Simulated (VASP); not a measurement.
# Sn: relaxation of the cell

Sn, Fd-3m (no. 227), 2 atoms in the cell. PBEsol; PAW potentials Sn_d (PBE set).

## Input

INCAR.step1:
```
PREC = Accurate ; ENCUT = 430
EDIFF = 1E-8 ; ISMEAR = 1
SIGMA = 0.2 ; LREAL = False
LASPH = True ; ALGO = Normal
NELM = 120 ; LWAVE = False
LCHARG = False ; GGA = PS
IBRION = 2 ; ISIF = 3
NSW = 60 ; EDIFFG = -0.005
KPAR = 2
```

INCAR.step2, as INCAR.step1 but for:
```
- IBRION = 2
- EDIFFG = -0.005
+ IBRION = 1
+ EDIFFG = -0.001
```

KPOINTS:
```
k-points
0
Gamma
  12 12 12
```

POSCAR.step1:
```
Sn
1.0
    0.0000000000      3.2333428000      3.2333428000
    3.2333428000      0.0000000000      3.2333428000
    3.2333428000      3.2333428000      0.0000000000
Sn
2
Direct
    0.7500000000      0.7500000000      0.7500000000
    0.5000000000      0.5000000000      0.5000000000
```

Commands (each step's output is kept before the next begins):
```
cat potpaw_PBE.64/Sn_d/POTCAR > POTCAR
cp INCAR.step1 INCAR
cp POSCAR.step1 POSCAR
mpirun -np 2 vasp_std > vasp.out
cp CONTCAR POSCAR
cp INCAR.step2 INCAR
mpirun -np 2 vasp_std > vasp.out
```

## Result

- Volume (A^3): 69.926
- Pressure left (GPa): 0.00
- Ionic steps: 5
- SCF steps in all: 57

Ionic steps (each pass sets up its plane waves anew for its first cell):

| Pass | Step | Energy (eV) | Volume (A^3/atom) | Pressure (GPa) | SCF steps |
|---|---|---|---|---|---|
| 1 | 1 | -8.45484 | 33.8030 | 1.52 | 14 |
| 1 | 2 | -8.46397 | 35.3921 | -0.50 | 10 |
| 1 | 3 | -8.46538 | 34.9521 | 0.00 | 11 |
| 2 | 4 | -8.46548 | 34.9521 | 0.01 | 14 |
| 2 | 5 | -8.46548 | 34.9628 | -0.00 | 8 |

The volume after each pass is 34.9521, 34.9628 A^3/atom.

VASP 6.6.1 took 150 s on 2 cores (AMD EPYC 7R43 (Zen 3)), a shared host.
